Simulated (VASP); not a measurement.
# H2SO4 (Cc) in VASP: electric field gradients with r2SCAN

Aim: the electric field gradients of H2SO4 with r2SCAN.

Everything below comes from runs of VASP 6.6.1. Logs are shortened: lines on timing, memory, paths and dates and some standing lists are left out, and cuts for length are marked.

## 1. The cell of the first run

The structure is monoclinic, space group Cc (No. 9). Conventional cell: a = 8.182 Å, b = 4.817 Å, c = 9.084 Å, α = 90.00°, β = 110.65°, γ = 90.00°. Within 1.3 Å of H (site symmetry 1) lie 1 O at 0.99 Å. Within 1.3 Å of H (site symmetry 1) lie 1 O at 0.99 Å. S (site symmetry 1) has 4 O at 1.44 to 1.58 Å within 1.9 Å. O (site symmetry 1) has 1 S at 1.44 Å within 1.9 Å. O (site symmetry 1) has 1 H at 0.99 Å within 1.3 Å. O (site symmetry 1) has 1 H at 0.99 Å within 1.3 Å. Within 2.0 Å of O (site symmetry 1) lie 1 S at 1.44 Å and 1 H at 1.95 Å.

## 2. Electric field gradients, r2SCAN

POSCAR

```
H2SO4
1.0
    4.0911590000     -2.4086520000      0.0000000000
    4.0911590000      2.4086520000      0.0000000000
   -3.2038690000      0.0000000000      8.4999480000
H S O
4 2 8
Direct
    0.5336620000      0.3010380000      0.3902880000
    0.3010380000      0.5336620000      0.8902880000
    0.7275890000      0.7533760000      0.1682680000
    0.7533760000      0.7275890000      0.6682680000
    0.9072840000      0.1282310000      0.2552680000
    0.1282310000      0.9072840000      0.7552680000
    0.6828020000      0.3174770000      0.1365540000
    0.7634830000      0.2720840000      0.4117830000
    0.2720840000      0.7634830000      0.9117830000
    0.3174770000      0.6828020000      0.6365540000
    0.9397170000      0.7679770000      0.2046740000
    0.2397130000      0.0888320000      0.3029280000
    0.0888320000      0.2397130000      0.8029280000
    0.7679770000      0.9397170000      0.7046740000
```

INCAR.step1

```
SYSTEM = H2SO4
PREC = Accurate
ENCUT = 520
ISMEAR = -1
SIGMA = 0.02
LREAL = .False.
LASPH = .True.
NELM = 100
NBANDS = 45
GGA = PE
ALGO = Normal
EDIFF = 1E-4
LWAVE = .True.
LCHARG = .False.
```

INCAR.step2

```
SYSTEM = H2SO4
PREC = Accurate
ENCUT = 520
EDIFF = 1E-8
ISMEAR = -1
SIGMA = 0.02
LREAL = .False.
LASPH = .True.
NELM = 100
ALGO = Normal
ISIF = 2
LWAVE = .False.
LCHARG = .False.
METAGGA = R2SCAN
LMIXTAU = .True.
LEFG = .True.
NBANDS = 45
ISTART = 1
```

KPOINTS

```
regular mesh
0
Gamma
  5 5 3
  0 0 0
```

Potentials or basis: VASP PAW PBE potentials, release 64 (H, S, O).

Launch:

```
$ cat potpaw_PBE.64/H/POTCAR potpaw_PBE.64/S/POTCAR potpaw_PBE.64/O/POTCAR > POTCAR
$ cp INCAR.step1 INCAR
$ mpirun -np 1 vasp_std > vasp.out
$ cp INCAR.step2 INCAR
$ mpirun -np 1 vasp_std > vasp.out
```

OUTCAR:

```text
SYSTEM = H2SO4
   PREC = Accurate
   ENCUT = 520
   EDIFF = 1E-8
   ISMEAR = -1
   LREAL = .False.
   LASPH = .True.
   NELM = 100
   ISIF = 2
   METAGGA = R2SCAN
   ISTART = 1

 ion  position               nearest neighbor table
   1  0.534  0.301  0.390-   8 0.99
   2  0.301  0.534  0.890-   9 0.99
   3  0.728  0.753  0.168-  11 0.99
   4  0.753  0.728  0.668-  14 0.99
   5  0.907  0.128  0.255-  12 1.44   7 1.44  11 1.57   8 1.58
   6  0.128  0.907  0.755-  13 1.44  10 1.44  14 1.57   9 1.58
   7  0.683  0.317  0.137-   5 1.44
   8  0.763  0.272  0.412-   1 0.99   5 1.58
   9  0.272  0.763  0.912-   2 0.99   6 1.58
  10  0.317  0.683  0.637-   6 1.44
  11  0.940  0.768  0.205-   3 0.99   5 1.57
  12  0.240  0.089  0.303-   5 1.44
  13  0.089  0.240  0.803-   6 1.44
  14  0.768  0.940  0.705-   4 0.99   6 1.57

  LATTYP: Found a base centered monoclinic cell.
 ALAT       =     8.1823180000
 B/A-ratio  =     0.5887456342
 C/A-ratio  =     1.1101641113
 COS(beta)  =    -0.3527046722

  Lattice vectors:

 A1 = (   4.0911590000,  -2.4086520000,   0.0000000000)
 A2 = (   4.0911590000,   2.4086520000,   0.0000000000)
 A3 = (  -3.2038690000,   0.0000000000,   8.4999480000)

Analysis of symmetry for initial positions (statically):
=====================================================================
 Subroutine PRICEL returns:
 Original cell was already a primitive cell.

 Routine SETGRP: Setting up the symmetry group for a
 base centered monoclinic supercell.

 Subroutine GETGRP returns: Found  2 space group operations
 (whereof  1 operations were pure point group operations)
 out of a pool of  4 trial point group operations.

The static configuration has the point symmetry C_1 .
 The point group associated with its full space group is C_1h.

Analysis of symmetry for dynamics (positions and initial velocities):
=====================================================================
 Subroutine PRICEL returns:
 Original cell was already a primitive cell.

 Routine SETGRP: Setting up the symmetry group for a
 base centered monoclinic supercell.

 Subroutine GETGRP returns: Found  2 space group operations
 (whereof  1 operations were pure point group operations)
 out of a pool of  4 trial point group operations.

The dynamic configuration has the point symmetry C_1 .
 The point group associated with its full space group is C_1h.

 Subroutine INISYM returns: Found  2 space group operations
 (whereof  1 operations are pure point group operations),
 and found     1 'primitive' translations

----------------------------------------------------------------------------------------

                                     Primitive cell

  volume of cell :     167.5200

  direct lattice vectors                    reciprocal lattice vectors
     4.091159000 -2.408652000  0.000000000     0.122214756 -0.207584989  0.046066172
     4.091159000  2.408652000  0.000000000     0.122214756  0.207584989  0.046066172
    -3.203869000  0.000000000  8.499948000     0.000000000  0.000000000  0.117647779

  length of vectors
     4.747545305  4.747545305  9.083715791     0.245255105  0.245255105  0.117647779

  position of ions in fractional coordinates (direct lattice)
     0.533662000  0.301038000  0.390288000
     0.301038000  0.533662000  0.890288000
     0.727589000  0.753376000  0.168268000
     0.753376000  0.727589000  0.668268000
     0.907284000  0.128231000  0.255268000
     0.128231000  0.907284000  0.755268000
     0.682802000  0.317477000  0.136554000
     0.763483000  0.272084000  0.411783000
     0.272084000  0.763483000  0.911783000
     0.317477000  0.682802000  0.636554000
     0.939717000  0.767977000  0.204674000
[... 117 lines left out ...]
   LHFCALC =     F    Hartree Fock is set to
   AEXX    =    0.0000 exact exchange contribution
   IVDW    =     0    specifies the selected vdW correction
   LEPSILON=     F    determine dielectric tensor
   LRPA    =     F    only Hartree local field effects (RPA)
 non-spin polarized calculation
  energy-cutoff  :      520.00
  volume of cell :      167.52
 maximum number of plane-waves:      4526
   NGX = 17   NGY = 17   NGZ = 33

 number of electron      64.0000003 magnetization

 Free energy of the ion-electron system (eV)
  ---------------------------------------------------
  ext. energy  EPLUGINS =         0.00000000
  ---------------------------------------------------
  free energy    TOTEN  =       -93.97860647 eV

  energy without entropy =      -93.97860647  energy(sigma->0) =      -93.97860647

 E-fermi :  -1.8259     XC(G=0):  -8.5774

 val. band max:       -2.3472604527   @ k =   0.4000  -0.0000   0.0000
 cond. band min:       4.1521598868   @ k =   0.0000   0.0000   0.0000
 fundamental gap:      6.4994203395
 Fermi energy:        -1.8259204147

 k-point     1 :       0.0000    0.0000    0.0000
  band No.  band energies     occupation
      1     -26.0042      2.00000
      2     -25.9622      2.00000
      3     -22.5748      2.00000
      4     -22.5157      2.00000
      5     -22.0318      2.00000
      6     -22.0055      2.00000
[... 1117 lines left out ...]
     43       9.4348      0.00000
     44       9.6381      0.00000
 [bands above 44 left out]

------------------------ aborting loop because EDIFF is reached ----------------------------------------

  FORCE on cell =-STRESS in cart. coord.  units (eV):
  Direction    XX          YY          ZZ          XY          YZ          ZX
  --------------------------------------------------------------------------------------
  -------------------------------------------------------------------------------------
  Total       -4.8983144     -4.6873466     -4.1069097      0.0000000      0.0000000     -0.5159702
  in kB      -46.8479465    -44.8302304    -39.2788763      0.0000000      0.0000000     -4.9347885
  external PRESSURE =     -43.6523511 kB  Pullay stress =       0.0000000 kB

 VOLUME and BASIS-vectors are now :
 -----------------------------------------------------------------------------
  energy-cutoff  :      520.00
  volume of cell :      167.52
      direct lattice vectors                 reciprocal lattice vectors
     4.091159000 -2.408652000  0.000000000     0.122214756 -0.207584989  0.046066172
     4.091159000  2.408652000  0.000000000     0.122214756  0.207584989  0.046066172
    -3.203869000  0.000000000  8.499948000     0.000000000  0.000000000  0.117647779

 POSITION                                       TOTAL-FORCE (eV/Angst)
 -----------------------------------------------------------------------------------
      2.16446     -0.56031      3.31743         0.231553     -0.260094      0.045633
      0.56252      0.56031      7.56740         0.231553      0.260094      0.045633
      5.51975      0.06211      1.43027         0.287146     -0.175855      0.062588
      3.91782     -0.06211      5.68024         0.287146      0.175855      0.062588
      3.41861     -1.87647      2.16976         0.179058     -0.113242      0.057338
      1.81668      1.87647      6.41974         0.179058      0.113242      0.057338
      3.65480     -0.87994      1.16070        -0.129416     -0.519647      0.529063
      2.91737     -1.18361      3.50013        -0.110906      0.027658     -0.523367
      1.31544      1.18361      7.75011        -0.110906     -0.027658     -0.523367
      2.05286      0.87994      5.41068        -0.129416      0.519647      0.529063
      6.33070     -0.41366      1.73972         0.073104      0.508891      0.063878
      0.37359     -0.36342      2.57487        -0.530539      0.590099     -0.235133
     -1.22835      0.36342      6.82485        -0.530539     -0.590099     -0.235133
      4.72876      0.41366      5.98969         0.073104     -0.508891      0.063878
 -----------------------------------------------------------------------------------
    total drift:                                0.000450     -0.000000      0.000522

  FREE ENERGIE OF THE ION-ELECTRON SYSTEM (eV)
  ---------------------------------------------------
  free  energy   TOTEN  =       -93.9786064732 eV

  energy  without entropy=      -93.9786064732  energy(sigma->0) =      -93.97860647

 Electric field gradients (V/A^2)
---------------------------------------------------------------------
 ion       V_xx      V_yy      V_zz      V_xy      V_xz      V_yz
---------------------------------------------------------------------
   1      10.102     2.691   -12.793   -24.569     6.290    -4.430
   2      10.102     2.691   -12.793    24.569     6.290     4.430
   3      17.289    -3.655   -13.633   -19.712    14.228    -7.692
   4      17.289    -3.655   -13.633    19.712    14.228     7.692
   5      -0.749   -13.781    14.530    35.369    -7.421    59.424
   6      -0.749   -13.781    14.530   -35.369    -7.421   -59.424
   7     -51.973    24.436    27.536    24.534   -21.649   -94.234
   8     -16.023   -29.370    45.393  -124.305   -32.206    75.982
   9     -16.023   -29.370    45.393   124.305   -32.206   -75.982
  10     -51.973    24.436    27.536   -24.534   -21.649    94.234
  11     110.006     4.306  -114.312    35.138    98.765    17.326
  12      39.051    13.103   -52.154   -92.513    45.465   -28.870
  13      39.051    13.103   -52.154    92.513    45.465    28.870
  14     110.006     4.306  -114.312   -35.138    98.765   -17.326
---------------------------------------------------------------------

 Electric field gradients after diagonalization (V/A^2)
 (convention: |V_zz| > |V_xx| > |V_yy|)
----------------------------------------------------------------------
 ion       V_xx      V_yy      V_zz     asymmetry (V_yy - V_xx)/ V_zz
----------------------------------------------------------------------
   1     -18.571   -13.966    32.538       0.142
   2     -18.571   -13.966    32.538       0.142
   3     -19.184   -15.372    34.556       0.110
   4     -19.184   -15.372    34.556       0.110
   5      65.900     9.252   -75.151       0.754
   6      65.900     9.252   -75.151       0.754
   7     -68.739   -57.474   126.213       0.089
   8    -153.354    -2.151   155.505       0.972
   9    -153.354    -2.151   155.505       0.972
  10     -68.739   -57.474   126.213       0.089
  11    -151.694    -5.543   157.237       0.929
  12     -75.088   -59.611   134.698       0.115
  13     -75.088   -59.611   134.698       0.115
  14    -151.694    -5.543   157.237       0.929
----------------------------------------------------------------------

           NMR quadrupolar parameters

 Cq : quadrupolar parameter    Cq=e*Q*V_zz/h
 eta: asymmetry parameters     (V_yy - V_xx)/ V_zz
 Q  : nuclear electric quadrupole moment in mb (millibarn)
----------------------------------------------------------------------
 ion       Cq(MHz)       eta       Q (mb)
----------------------------------------------------------------------
   1       0.079       0.142       1.000
   2       0.079       0.142       1.000
   3       0.084       0.110       1.000
   4       0.084       0.110       1.000
   5      -0.182       0.754       1.000
   6      -0.182       0.754       1.000
   7       0.305       0.089       1.000
   8       0.376       0.972       1.000
   9       0.376       0.972       1.000
  10       0.305       0.089       1.000
  11       0.380       0.929       1.000
  12       0.326       0.115       1.000
  13       0.326       0.115       1.000
  14       0.380       0.929       1.000
----------------------------------------------------------------------
```

It took 13 min on 1 thread of Intel Xeon Platinum 8259CL at 2.50GHz (Skylake/Cascade Lake), shared host; peak memory 0.39 GiB.

Results:

| Item | Value |
| --- | --- |
| Free energy | -93.9786 eV |
| Pressure | -4.4 GPa |
| Largest force | 0.828 eV/Å |
| Band gap on the k mesh | 6.50 eV (least direct gap 6.58 eV) |
| Largest electric field gradient by atom | H +32.5, +34.6 (each value once); S -75.2; O +126.2, +155.5, +157.2, +134.7 (each value once) V/Å² |

Forces on the atoms (eV/Å):
```
H    0.232 -0.260  0.046
H    0.232  0.260  0.046
H    0.287 -0.176  0.063
H    0.287  0.176  0.063
S    0.179 -0.113  0.057
S    0.179  0.113  0.057
O   -0.129 -0.520  0.529
O   -0.111  0.028 -0.523
O   -0.111 -0.028 -0.523
O   -0.129  0.520  0.529
O    0.073  0.509  0.064
O   -0.531  0.590 -0.235
O   -0.531 -0.590 -0.235
O    0.073 -0.509  0.064
```

Levels at points of the mesh, in eV from the valence-band top:
| k point | band 29 | band 30 | band 31 | band 32 | band 33 | band 34 | band 35 | band 36 |
| --- | --- | --- | --- | --- | --- | --- | --- | --- |
| (0.00, 0.00, 0.00) | -0.27 | -0.26 | -0.12 | -0.08 | 6.50 | 8.28 | 9.30 | 9.31 |

Electric field gradients, principal values (V/Å²):
| atom | least | middle | greatest (by size) |
| --- | --- | --- | --- |
| 1 H | -13.966 | -18.571 | 32.538 |
| 2 H | -13.966 | -18.571 | 32.538 |
| 3 H | -15.372 | -19.184 | 34.556 |
| 4 H | -15.372 | -19.184 | 34.556 |
| 5 S | 9.252 | 65.900 | -75.151 |
| 6 S | 9.252 | 65.900 | -75.151 |
| 7 O | -57.474 | -68.739 | 126.213 |
| 8 O | -2.151 | -153.354 | 155.505 |
| 9 O | -2.151 | -153.354 | 155.505 |
| 10 O | -57.474 | -68.739 | 126.213 |
| 11 O | -5.543 | -151.694 | 157.237 |
| 12 O | -59.611 | -75.088 | 134.698 |
| 13 O | -59.611 | -75.088 | 134.698 |
| 14 O | -5.543 | -151.694 | 157.237 |

Caveat: the cell stands under tension; without QUAD_EFG the Cq values of the log hold for a quadrupole moment of 1 mb, not for the nuclei; the PAW data sets were made with another functional, which shifts forces and pressure a little. A k mesh can miss the band edges.
